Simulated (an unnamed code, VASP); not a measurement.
# SnTe: VASP beside the unnamed code, part 2 of 2

Aim: how closely do two programs agree when they are given the same cell, functional and k mesh? The cell is taken from a series of runs on this material, whose earlier steps may have relaxed, scaled, displaced or heated it; both programs get it as it stands.

VASP 6.6.1 and the unnamed code.

So far. Step 3 (unnamed code: single point, PBEsol, pair 1): The run ends at a pressure of -1.69 GPa. Step 5 (VASP: single point, PBEsol, pair 2): The run ends at a pressure of 0.83 GPa.

### Step 6. The unnamed code: single point, PBEsol, pair 2

Level of this step: the unnamed code beside VASP: Kohn-Sham DFT, plane waves, PBEsol (unnamed code).

The same cell, functional, mesh and smearing now go to the unnamed code, which takes its cutoff from its data sets.

The cell is taken from a series of runs on this material, whose earlier steps may have relaxed, scaled, displaced or heated it; both programs get it as it stands.

input.yaml

```yaml
crystal:
  lattice:
    - [0.0, 3.5059188713, 3.5059188713]
    - [3.5059188713, 0.0, 3.5059188713]
    - [3.5059188713, 3.5059188713, 0.0]
  atoms:
    - { symbol: Sn, position: [0.0, 0.0, 0.0] }
    - { symbol: Te, position: [0.75, 0.75, 0.75] }
kpoints:
  mp_grid: { grid: [12, 12, 12] }
hamiltonian:
  xc: pbesol
  pseudopotentials: { kind: paw, paw: { folder: soft_1 }, xc_functional: pbe }
scf:
  occupations: { method: methfessel_paxton, width: 0.2 }
output:
  forces: true
  stress: true
  eigenvalues: true
```

On the command line:

```bash
dft run input.yaml --threads 4 --pin off --max-ram 10240MiB --backend cpu --events-out ev --progress --plain --runs-dir out
```

Numbers of over 12 decimals in the logs are rounded to 6 here.

What it wrote:

```text
[...]
Crystal: 2 atoms, lattice volume = 86.186 Å³
Basis set: ecut = 420 eV, 1687 PW (Γ), exchange–correlation on 72×72×72 points (8 copies of the dense FFT grid, shifted against one another)
Bands: 19, of which v1, the nominal top of the filled ones, is band 15 counted from 1 (14 counted from 0)
Symmetry: 24 space group operations
[...]
k-points: 72 of 1728 (time reversal used)
[...]
P = ⅓ Tr σ = 0.8387 GPa (8.387 kbar)
--- Band table (eV; the first three rows and the last of 72) ---
  k-point 0: bands = [... 11 lower, 0.8503, 3.6745, 3.6745, 3.6745, 6.7441, 6.7441, 6.7441, 9.7654]
  k-point 1: bands = [... 11 lower, 0.6425, 3.6216, 3.6216, 3.7554, 6.7904, 6.8307, 6.8307, 10.0247]
  k-point 2: bands = [... 11 lower, 0.1499, 3.4901, 3.4901, 3.8567, 7.0432, 7.0455, 7.0455, 10.6269]
  k-point 71: bands = [... 11 lower, -1.8235, 2.0156, 2.1149, 5.9657, 7.2276, 7.9622, 8.9371, 11.2506]
[key lines of the parts left out:]
SCF converged after 9 iterations
Free energy (F): -12851.286414 eV
Fermi energy:    5.828342 eV
```

Run time: 3 s. Hardware: 4 threads of Intel Xeon 6975P-C (Granite Rapids), shared host; peak memory 0.51 GiB.

The run ends at a pressure of 0.84 GPa.

### Step 7. Differences

What differs besides the data sets and the points named for the pairs above, as far as they apply: the data sets hold 30 valence electrons in the unnamed code (on its PAW soft_1 files) and 20 in VASP. Total energies have different zeros and are not compared.

The two programs side by side:

```
      quantity  unnamed  VASP  difference
pressure (GPa)    0.84  0.83       +0.01
```

### Step 8. VASP: single point, PBEsol, pair 3

With cell and atoms fixed, the geometry can't cause a difference; cores, projectors, grids and the points listed under the comparison can. The cell compared in this pair holds 91.52 Å³, against 86.19 Å³ for the pair before.

INCAR

```
SYSTEM = SnTe
PREC = Accurate
ENCUT = 500
EDIFF = 1E-06
NELM = 120
ISMEAR = 1
SIGMA = 0.2
LREAL = .FALSE.
ALGO = Normal
GGA = PS
NBANDS = 16
LORBIT = 11
LWAVE = .FALSE.
LCHARG = .FALSE.
ISIF = 2
LASPH = .TRUE.
GGA_COMPAT = .FALSE.
KPAR = 2
```

POSCAR

```
SnTe
1.0
    0.0000000000      3.5767646027      3.5767646027
    3.5767646027      0.0000000000      3.5767646027
    3.5767646027      3.5767646027      0.0000000000
Sn Te
1 1
Direct
    0.0000000000      0.0000000000      0.0000000000
    0.7500000000      0.7500000000      0.7500000000
```

KPOINTS

```
Automatic mesh
0
Gamma
12 12 12
0 0 0
```

PAW data sets: Sn_d and Te (PBE family, release 64).

On the command line:

```bash
mpirun -np 2 vasp_std
```

What it wrote:

```text
[... set-up lines as in an earlier step ...]
 entering main loop
       N       E                     dE             d eps       ncg     rms          rms(c)
DAV:   1     0.119169086885E+03    0.11917E+03   -0.91328E+03  2304   0.123E+03
DAV:   2     0.275965588025E+01   -0.11641E+03   -0.11421E+03  2448   0.306E+02
DAV:   3    -0.746133435363E+01   -0.10221E+02   -0.10160E+02  2984   0.883E+01
DAV:   4    -0.774696492459E+01   -0.28563E+00   -0.28562E+00  2760   0.160E+01
[...]
DAV:  11    -0.761876115205E+01   -0.11978E-03   -0.23541E-04  2568   0.690E-02    0.422E-02
DAV:  12    -0.761875901762E+01    0.21344E-05   -0.10318E-05  2952   0.162E-02    0.176E-02
DAV:  13    -0.761875997479E+01   -0.95717E-06   -0.36099E-06  2632   0.824E-03
   1 F= -.76187600E+01 E0= -.76194208E+01  d E =0.198240E-02
```

From OUTCAR (step 8):

```text
  Total       -0.4226510     -0.4226510     -0.4226510     -0.0000000      0.0000000      0.0000000
  in kB       -7.3993135     -7.3993135     -7.3993135     -0.0000000      0.0000000      0.0000000
  external PRESSURE =      -7.3993135 kB  Pullay stress =       0.0000000 kB

 POSITION                                       TOTAL-FORCE (eV/Angst)
 -----------------------------------------------------------------------------------
      0.00000      0.00000      0.00000        -0.000000     -0.000000     -0.000000
      5.36515      5.36515      5.36515         0.000000      0.000000      0.000000
 -----------------------------------------------------------------------------------
    total drift:                                0.000000      0.000000      0.000000

  FREE ENERGIE OF THE ION-ELECTRON SYSTEM (eV)
  ---------------------------------------------------
  free  energy   TOTEN  =        -7.6187599748 eV

  energy  without entropy=       -7.6207423711  energy(sigma->0) =       -7.61942077

[... 1 part as in an earlier step ...]

[... 2 further parts left out ...]
[key lines of the parts left out:]
E-fermi :   3.3169
```

The run ends at a pressure of -0.74 GPa.

### Step 9. The unnamed code: single point, PBEsol, pair 3

The same cell, functional, mesh and smearing now go to the unnamed code, which takes its cutoff from its data sets.

The cell is taken from a series of runs on this material, whose earlier steps may have relaxed, scaled, displaced or heated it; both programs get it as it stands.

input.yaml, the sections that differ from step 6:

```yaml
crystal:
  lattice:
    - [0.0, 3.5767646027, 3.5767646027]
    - [3.5767646027, 0.0, 3.5767646027]
    - [3.5767646027, 3.5767646027, 0.0]
  atoms:
    - { symbol: Sn, position: [0.0, 0.0, 0.0] }
    - { symbol: Te, position: [0.75, 0.75, 0.75] }
# kpoints, hamiltonian, scf, output: as in step 6
```

On the command line:

```bash
dft run input.yaml --threads 4 --pin off --max-ram 10240MiB --backend cpu --events-out ev --progress --plain --runs-dir out
```

What it wrote:

```text
[...]
Crystal: 2 atoms, lattice volume = 91.517 Å³
Basis set: ecut = 420 eV, 1807 PW (Γ), exchange–correlation on 72×72×72 points (8 copies of the dense FFT grid, shifted against one another)
Bands: 19, of which v1, the nominal top of the filled ones, is band 15 counted from 1 (14 counted from 0)
Symmetry: 24 space group operations
[...]
k-points: 72 of 1728 (time reversal used)
[...]
P = ⅓ Tr σ = -0.7280 GPa (-7.280 kbar)
--- Band table (eV; the first three rows and the last of 72) ---
  k-point 0: bands = [... 11 lower, 0.0215, 3.1702, 3.1702, 3.1702, 6.1382, 6.1382, 6.1382, 9.1358]
  k-point 1: bands = [... 11 lower, -0.1433, 3.1218, 3.1218, 3.2230, 6.1791, 6.2182, 6.2182, 9.3783]
  k-point 2: bands = [... 11 lower, -0.5492, 3.0008, 3.0008, 3.2854, 6.4018, 6.4182, 6.4182, 9.9491]
  k-point 71: bands = [... 11 lower, -2.2812, 1.6462, 1.7384, 5.2301, 6.5074, 7.3512, 8.2696, 10.4610]
[key lines of the parts left out:]
SCF converged after 8 iterations
Free energy (F): -12851.287152 eV
Fermi energy:    5.194122 eV
```

The job ended after 1.9 s (4 threads of Intel Xeon 6975P-C (Granite Rapids), shared host; peak memory 0.5 GiB).

The run ends at a pressure of -0.73 GPa.

### Step 10. Comparison

What differs besides the data sets and the points named for the pairs above, as far as they apply: the data sets hold 30 valence electrons in the unnamed code (on its PAW soft_1 files) and 20 in VASP. Total energies have different zeros and are not compared.

Compared:

```
      quantity  unnamed  VASP  difference
pressure (GPa)   -0.73  -0.74       +0.01
```

### Step 11. Results

```yaml
difference_in_pressure_single_point_pbesol_pair_1: 0.0100 GPa
difference_in_pressure_single_point_pbesol_pair_2: 0.0056 GPa
difference_in_pressure_single_point_pbesol_pair_3: 0.012 GPa
```

In words: The difference in pressure is 0.012 GPa (single point, PBEsol, pair 3), within the 1 GPa picked in this series as the mark of a large difference. The data sets hold unlike numbers of valence electrons (30 in the unnamed code and 20 in VASP), so part of the differences may come from the potentials. 5 further pairs of this series are not shown here. Such differences can come from data sets, numerical settings and the points named under the comparisons, not from the functional's error against experiment.

[Lines on the potential files, build, host, timing and source positions are cut from VASP's logs without a mark.]

[Logs are printed without paths, hosts, clocks, repeated set-up lines and the standing remarks that a program may print on its own settings, such as how far it seeks lower states.]

[Hosts, paths, dates, database ids (printed as entryN), source tags and the programs' standing remarks are cut or masked in the printed files.]

[VASP runs that did not converge can be left out without a line of their own.]
